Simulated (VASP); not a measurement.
# ScF3 (P4mm) in VASP: a series of runs

ScF3 is run at these levels: r2SCAN; tasks: single point.

Everything below comes from runs of VASP 6.6.1. Logs are shortened: lines on timing, memory, paths and dates and some standing lists are left out, and cuts for length are marked.

## Step 1: The cell of the first run

The structure is tetragonal, space group P4mm (No. 99). The conventional cell has a = 4.012 Å, b = 4.012 Å, c = 4.012 Å, α = 90.00°, β = 90.00°, γ = 90.00°. Within 2.4 Å of Sc (site symmetry 4mm) lie 6 F at 1.71 to 2.31 Å. Within 2.4 Å of F (site symmetry 4mm) lie 2 Sc at 1.71 to 2.31 Å. Within 2.7 Å of F (site symmetry 2mm) lie 2 Sc at 2.03 Å.

## Step 2: Single point, r2SCAN (all Sc atoms moved -0.300 Å, as atom 1 along Cartesian [1 0 0])

Contents of POSCAR:

```
ScF3
1.0
    4.0124500000      0.0000000000      0.0000000000
    0.0000000000      4.0124500000      0.0000000000
    0.0000000000      0.0000000000      4.0124500000
Sc F
1 3
Direct
   -0.0747672868      0.0000000000      0.0000000000
    0.5000000000      0.0000000000      0.0000000000
    0.0000000000      0.5000000000      0.0000000000
    0.0000000000      0.0000000000      0.5000000000
```

Contents of INCAR.step1:

```
SYSTEM = ScF3
  PREC = Accurate
  ENCUT = 520
  ISMEAR = 0
  SIGMA = 0.05
  LREAL = .False.
  LASPH = .True.
  NELM = 60
  NBANDS = 24
  GGA = PE
  ALGO = Normal
  EDIFF = 1E-4
  LWAVE = .True.
  LCHARG = .False.
```

Contents of INCAR.step2:

```
SYSTEM = ScF3
  PREC = Accurate
  ENCUT = 520
  EDIFF = 1E-6
  ISMEAR = 0
  SIGMA = 0.05
  LREAL = .False.
  LASPH = .True.
  NELM = 60
  ALGO = Normal
  ISIF = 2
  LWAVE = .False.
  LCHARG = .False.
  METAGGA = R2SCAN
  LMIXTAU = .True.
  NBANDS = 24
  ISTART = 1
```

Contents of KPOINTS:

```
Automatic mesh
0
Gamma
  6 6 6
  0 0 0
```

Potentials or basis: VASP PAW PBE potentials, release 64 (Sc_sv, F).

Launch:

```console
> cat potpaw_PBE.64/Sc_sv/POTCAR potpaw_PBE.64/F/POTCAR > POTCAR
> cp INCAR.step1 INCAR
> mpirun -np 1 vasp_std > vasp.out
> cp INCAR.step2 INCAR
> mpirun -np 1 vasp_std > vasp.out
```

OUTCAR:

```text
SYSTEM = ScF3
   PREC = Accurate
   ENCUT = 520
   EDIFF = 1E-6
   ISMEAR = 0
   LREAL = .False.
   LASPH = .True.
   NELM = 60
   ISIF = 2
   METAGGA = R2SCAN
   ISTART = 1

 ion  position               nearest neighbor table
   1  0.925  0.000  0.000-   2 1.71   3 2.03   4 2.03   4 2.03   3 2.03   2 2.31
   2  0.500  0.000  0.000-   1 1.71   1 2.31
   3  0.000  0.500  0.000-   1 2.03   1 2.03
   4  0.000  0.000  0.500-   1 2.03   1 2.03

  LATTYP: Found a simple cubic cell.
 ALAT       =     4.0124500000

  Lattice vectors:

 A1 = (   4.0124500000,   0.0000000000,   0.0000000000)
 A2 = (   0.0000000000,   4.0124500000,   0.0000000000)
 A3 = (   0.0000000000,   0.0000000000,   4.0124500000)

Analysis of symmetry for initial positions (statically):
=====================================================================
 Subroutine PRICEL returns:
 Original cell was already a primitive cell.

 Routine SETGRP: Setting up the symmetry group for a
 simple cubic supercell.

 Subroutine GETGRP returns: Found  8 space group operations
 (whereof  8 operations were pure point group operations)
 out of a pool of 48 trial point group operations.

The static configuration has the point symmetry C_4v.

Analysis of symmetry for dynamics (positions and initial velocities):
=====================================================================
 Subroutine PRICEL returns:
 Original cell was already a primitive cell.

 Routine SETGRP: Setting up the symmetry group for a
 simple cubic supercell.

 Subroutine GETGRP returns: Found  8 space group operations
 (whereof  8 operations were pure point group operations)
 out of a pool of 48 trial point group operations.

The dynamic configuration has the point symmetry C_4v.

 Subroutine INISYM returns: Found  8 space group operations
 (whereof  8 operations are pure point group operations),
 and found     1 'primitive' translations

----------------------------------------------------------------------------------------

                                     Primitive cell

  volume of cell :      64.5995

  direct lattice vectors                    reciprocal lattice vectors
     4.012450000  0.000000000  0.000000000     0.249224289  0.000000000  0.000000000
     0.000000000  4.012450000  0.000000000     0.000000000  0.249224289  0.000000000
     0.000000000  0.000000000  4.012450000     0.000000000  0.000000000  0.249224289

  length of vectors
     4.012450000  4.012450000  4.012450000     0.249224289  0.249224289  0.249224289

  position of ions in fractional coordinates (direct lattice)
     0.925232713  0.000000000  0.000000000
     0.500000000  0.000000000  0.000000000
     0.000000000  0.500000000  0.000000000
     0.000000000  0.000000000  0.500000000

  ion indices of the primitive-cell ions
   primitive index   ion index
                 1           1
                 2           2
                 3           3
                 4           4

----------------------------------------------------------------------------------------

 KPOINTS: Automatic mesh

Automatic generation of k-mesh.
 Grid dimensions read from file:
 generate k-points for:    6    6    6

 Generating k-lattice:

  Cartesian coordinates                     Fractional coordinates (reciprocal lattice)
     0.041537382  0.000000000  0.000000000     0.166666667  0.000000000  0.000000000
     0.000000000  0.041537382  0.000000000     0.000000000  0.166666667  0.000000000
     0.000000000  0.000000000  0.041537382     0.000000000  0.000000000  0.166666667

  Length of vectors
     0.041537382  0.041537382  0.041537382

  Shift w.r.t. Gamma in fractional coordinates (k-lattice)
     0.000000000  0.000000000  0.000000000

 Subroutine IBZKPT returns following result:
 ===========================================

 Found     40 irreducible k-points:

 Following reciprocal coordinates:
            Coordinates               Weight
  0.000000  0.000000  0.000000      1.000000
  0.166667  0.000000  0.000000      2.000000
  0.000000  0.166667  0.000000      4.000000
  0.333333  0.000000  0.000000      2.000000
  0.000000  0.333333  0.000000      4.000000
  0.500000  0.000000  0.000000      1.000000
[... 16 lines left out ...]
  0.166667  0.166667  0.166667      8.000000
  0.333333  0.166667  0.166667      8.000000
 [... further k-points ...]
   k-points           NKPTS =     40   k-points in BZ     NKDIM =     40   number of bands    NBANDS=     24
   number of dos      NEDOS =    301   number of ions     NIONS =      4
   total plane-waves  NPLWV =  27000
   dimension x,y,z NGX =    30 NGY =   30 NGZ =   30
   dimension x,y,z NGXF=    60 NGYF=   60 NGZF=   60
   ions per type =               1   3
   NGX,Y,Z   is equivalent  to a cutoff of  12.43, 12.43, 12.43 a.u.
   NGXF,Y,Z  is equivalent  to a cutoff of  24.86, 24.86, 24.86 a.u.
 SYSTEM =  ScF3
   PREC   = accura    normal or accurate (medium, high low for compatibility)
   ISTART =      1    job   : 0-new  1-cont  2-samecut
   ICHARG =      0    charge: 1-file 2-atom 10-const
   ISPIN  =      1    spin polarized calculation?
   LNONCOLLINEAR =      F non collinear calculations
   LSORBIT =      F    spin-orbit coupling
   LASPH  =      T    aspherical Exc in radial PAW
   ENCUT  =  520.0 eV  38.22 Ry    6.18 a.u.   7.46  7.46  7.46*2*pi/ulx,y,z
   NELM   =     60;   NELMIN=  2; NELMDL=  0     # of ELM steps
   EDIFF  = 0.1E-05   stopping-criterion for ELM
   LREAL  =      F    real-space projection
   EDIFFG = 0.1E-04   stopping-criterion for IOM
   NSW    =      0    number of steps for IOM
   IBRION =     -1    ionic relax: 0-MD 1-quasi-New 2-CG
   NFREE  =      0    steps in history (QN), initial steepest desc. (CG)
   ISIF   =      2    stress and relaxation
   ISYM   =      2    0-nonsym 1-usesym 2-fastsym
   POTIM  = 0.5000    time-step for ionic-motion
   TEBEG  =    0.0;   TEEND  =   0.0 temperature during run
   PSTRESS=    0.0 pullay stress
   NELECT =      32.0000    total number of electrons
   NUPDOWN=      -1.0000    fix difference up-down
   EMIN   =  10.00;   EMAX   =-10.00  energy-range for DOS
   EFERMI =   0.00;   METHOD = LEGACY
   ISMEAR =     0;   SIGMA  =   0.05  broadening in eV -4-tet -1-fermi 0-gaus
   EFERMI_NEDOS =   21; number of points for ismear=-14 and -15
   IALGO  =     38    algorithm
   IMIX   =      4    mixing-type and parameters
     AMIX     =   0.40;   BMIX     =  1.00
     AMIX_MAG =   1.60;   BMIX_MAG =  1.00
  volume/ion in A,a.u.               =      16.15       108.98
  Fermi-wavevector in a.u.,A,eV,Ry     =   1.295334  2.447827 22.829091  1.677891
  Thomas-Fermi vector in A             =   2.426861
   LORBIT       =      0    0 simple, 1 ext, 2 COOP (PROOUT), +10 PAW based schemes
   METAGGA = R2SCAN    functional components
   LHFCALC =     F    Hartree Fock is set to
   AEXX    =    0.0000 exact exchange contribution
   IVDW    =     0    specifies the selected vdW correction
   LEPSILON=     F    determine dielectric tensor
   LRPA    =     F    only Hartree local field effects (RPA)
 non-spin polarized calculation
 Gauss-broadening in eV      SIGMA  =   0.05
  energy-cutoff  :      520.00
  volume of cell :       64.60
 maximum number of plane-waves:      1755
 NGX is ok and might be reduce to    30
   NGX = 15   NGY = 15   NGZ = 15

 number of electron      31.9999959 magnetization

 Free energy of the ion-electron system (eV)
  ---------------------------------------------------
  ext. energy  EPLUGINS =         0.00000000
  ---------------------------------------------------
  free energy    TOTEN  =       -36.90286922 eV

  energy without entropy =      -36.90286922  energy(sigma->0) =      -36.90286922

 E-fermi :  -3.5300     XC(G=0):  -8.6350

 val. band max:       -3.8244202818   @ k =   0.5000   0.5000   0.5000
 cond. band min:       3.3756629767   @ k =   0.0000   0.0000   0.0000
 fundamental gap:      7.2000832585
 Fermi energy:        -3.5300261929

 k-point     1 :       0.0000    0.0000    0.0000
  band No.  band energies     occupation
      1     -51.2192      2.00000
      2     -30.0247      2.00000
      3     -28.8549      2.00000
      4     -28.8548      2.00000
      5     -25.1269      2.00000
      6     -24.7372      2.00000
[... 16 lines left out ...]
     23      12.8623      0.00000
     24      12.8984      0.00000

 k-point     2 :       0.1667    0.0000    0.0000
  band No.  band energies     occupation
      1     -51.2178      2.00000
      2     -30.1381      2.00000
      3     -28.8536      2.00000
      4     -28.8536      2.00000
      5     -25.0258      2.00000
      6     -24.7355      2.00000
[... 16 lines left out ...]
     23      11.5008      0.00000
     24      13.1700      0.00000

 k-point     3 :       0.0000    0.1667    0.0000
  band No.  band energies     occupation
      1     -51.2179      2.00000
      2     -30.0226      2.00000
      3     -28.9936      2.00000
      4     -28.8538      2.00000
      5     -25.0653      2.00000
      6     -24.6669      2.00000
[... 16 lines left out ...]
     23      11.3697      0.00000
     24      13.1805      0.00000

 k-point     4 :       0.3333    0.0000    0.0000
  band No.  band energies     occupation
      1     -51.2149      2.00000
      2     -30.3446      2.00000
      3     -28.8512      2.00000
      4     -28.8512      2.00000
      5     -24.9285      2.00000
      6     -24.7327      2.00000
[... 16 lines left out ...]
     23       9.7711      0.00000
     24      13.7907      0.00000

 k-point     5 :       0.0000    0.3333    0.0000
  band No.  band energies     occupation
      1     -51.2155      2.00000
      2     -30.0177      2.00000
      3     -29.2387      2.00000
      4     -28.8517      2.00000
      5     -25.0173      2.00000
      6     -24.6461      2.00000
[... 451 lines left out ...]
 k-point    22 :       0.0000    0.5000    0.5000
  band No.  band energies     occupation
      1     -51.2094      2.00000
      2     -30.0050      2.00000
      3     -29.3439      2.00000
      4     -29.3439      2.00000
      5     -24.8317      2.00000
      6     -23.9513      2.00000
[... 16 lines left out ...]
     23       9.5932      0.00000
     24       9.5932      0.00000

 k-point    23 :       0.1667    0.1667    0.1667
  band No.  band energies     occupation
      1     -51.2153      2.00000
      2     -30.1335      2.00000
      3     -28.9921      2.00000
      4     -28.9901      2.00000
      5     -24.8302      2.00000
      6     -24.5271      2.00000
[... 16 lines left out ...]
     23      11.6999      0.00000
     24      11.8197      0.00000

 k-point    24 :       0.3333    0.1667    0.1667
  band No.  band energies     occupation
      1     -51.2125      2.00000
      2     -30.3394      2.00000
      3     -28.9893      2.00000
      4     -28.9874      2.00000
      5     -24.6836      2.00000
      6     -24.5250      2.00000
[... 16 lines left out ...]
     23      10.1818      0.00000
     24      12.3499      0.00000

 [... further k-points ...]

------------------------ aborting loop because EDIFF is reached ----------------------------------------

  FORCE on cell =-STRESS in cart. coord.  units (eV):
  Direction    XX          YY          ZZ          XY          YZ          ZX
  --------------------------------------------------------------------------------------
  -------------------------------------------------------------------------------------
  Total        9.5418502      0.2077757      0.2077757      0.0000000     -0.0000000     -0.0000000
  in kB      236.6542327      5.1531944      5.1531944      0.0000000     -0.0000000     -0.0000000
  external PRESSURE =      82.3202072 kB  Pullay stress =       0.0000000 kB

 VOLUME and BASIS-vectors are now :
 -----------------------------------------------------------------------------
  energy-cutoff  :      520.00
  volume of cell :       64.60
      direct lattice vectors                 reciprocal lattice vectors
     4.012450000  0.000000000  0.000000000     0.249224289  0.000000000  0.000000000
     0.000000000  4.012450000  0.000000000     0.000000000  0.249224289  0.000000000
     0.000000000  0.000000000  4.012450000     0.000000000  0.000000000  0.249224289

 POSITION                                       TOTAL-FORCE (eV/Angst)
 -----------------------------------------------------------------------------------
      3.71245      0.00000      0.00000         6.238389      0.000000      0.000000
      2.00623      0.00000      0.00000        -5.937360      0.000000     -0.000000
      0.00000      2.00623      0.00000        -0.150515      0.000000     -0.000000
      0.00000      0.00000      2.00623        -0.150515     -0.000000     -0.000000
 -----------------------------------------------------------------------------------
    total drift:                               -0.007626      0.000000     -0.000000

  FREE ENERGIE OF THE ION-ELECTRON SYSTEM (eV)
  ---------------------------------------------------
  free  energy   TOTEN  =       -36.9028692216 eV

  energy  without entropy=      -36.9028692216  energy(sigma->0) =      -36.90286922
```

Wall time 3.6 min (1 thread of Intel Xeon Platinum 8488C (Sapphire Rapids), shared host); peak memory 0.2 GiB.

What came out:

```yaml
Free_energy: -36.9029 eV
Pressure: 8.2 GPa
Largest_force: 6.238 eV/Å
Band_gap_on_the_k_mesh: 7.20 eV (least direct gap 7.74 eV)
```

Forces in eV/Å, atoms in the order of the input:
```
Sc   6.238  0.000  0.000
F   -5.937  0.000  0.000
F   -0.151  0.000  0.000
F   -0.151  0.000  0.000
```

Caveat: the cell differs from its parent crystal (all Sc atoms moved -0.300 Å, as atom 1 along Cartesian [1 0 0]); the cell stands under pressure; the PAW data sets were made with another functional, which shifts forces and pressure a little.

## Step 3: Single point, r2SCAN (all Sc atoms moved +0.225 Å, as atom 1 along Cartesian [1 0 0])

POSCAR, as its differences from that of step 2:

```diff
@@ -8,3 +8,3 @@
 Direct
-   -0.0747672868      0.0000000000      0.0000000000
+    0.0560754651      0.0000000000      0.0000000000
     0.5000000000      0.0000000000      0.0000000000
```

Contents of INCAR.step1:

```
  ALGO = Normal
  EDIFF = 1E-4
  ENCUT = 520
  GGA = PE
  ISMEAR = 0
  LASPH = T
  LCHARG = F
  LREAL = F
  LWAVE = T
  NBANDS = 24
  NELM = 100
  PREC = Accurate
  SIGMA = 0.05
```

Contents of INCAR.step2:

```
  ALGO = Normal
  EDIFF = 1E-6
  ENCUT = 520
  ISIF = 2
  ISMEAR = 0
  ISTART = 1
  LASPH = T
  LCHARG = F
  LMIXTAU = T
  LREAL = F
  LWAVE = F
  METAGGA = R2SCAN
  NBANDS = 24
  NELM = 100
  PREC = Accurate
  SIGMA = 0.05
```

Contents of KPOINTS:

```
k-points
0
Gamma
  6 6 6
```

Potentials or basis: VASP PAW PBE potentials, release 64 (Sc_sv, F).

Launch:

```console
> cat potpaw_PBE.64/Sc_sv/POTCAR potpaw_PBE.64/F/POTCAR > POTCAR
> cp INCAR.step1 INCAR
> mpirun -np 1 vasp_std > vasp.out
> cp INCAR.step2 INCAR
> mpirun -np 1 vasp_std > vasp.out
```

It took 2.7 min on 1 thread of Intel Xeon Platinum 8488C (Sapphire Rapids), shared host; peak memory 0.2 GiB.

The run converged. Its results:

| Property | Result |
| --- | --- |
| Free energy | -37.2695 eV |
| Pressure | 5.4 GPa |
| Largest force | 3.709 eV/Å |
| Band gap on the k mesh | 7.16 eV (least direct gap 7.70 eV) |

Forces in eV/Å, atoms in the order of the input:
```
Sc  -3.709  0.000  0.000
F    3.545  0.000  0.000
F    0.082  0.000  0.000
F    0.082  0.000  0.000
```

Stress tensor (GPa, compression positive):
```
13.84  0.00  0.00
 0.00  1.21  0.00
 0.00  0.00  1.21
```

Levels at points of the mesh, in eV from the valence-band top:
```
           k point  band 14  band 15  band 16  band 17  band 18  band 19
(0.00, 0.00, 0.00)    -0.66    -0.54    -0.54     7.16     7.50     7.50
(0.50, 0.00, 0.00)    -0.78    -0.53    -0.53     7.20     8.28     8.28
(0.00, 0.50, 0.00)    -1.10    -0.85    -0.75     7.53     7.97     8.06
(0.50, 0.50, 0.00)    -0.97    -0.94    -0.29     8.00     8.32     8.68
(0.00, 0.50, 0.50)    -1.02    -1.02     0.00     8.08     8.08     8.57
(0.50, 0.50, 0.50)    -0.28    -0.28     0.00     8.59     8.73     8.73
```

Caveat: the cell differs from its parent crystal (all Sc atoms moved +0.225 Å, as atom 1 along Cartesian [1 0 0]); the cell stands under pressure; the PAW data sets were made with another functional, which shifts forces and pressure a little.

(Continued in part 2 of 2.)
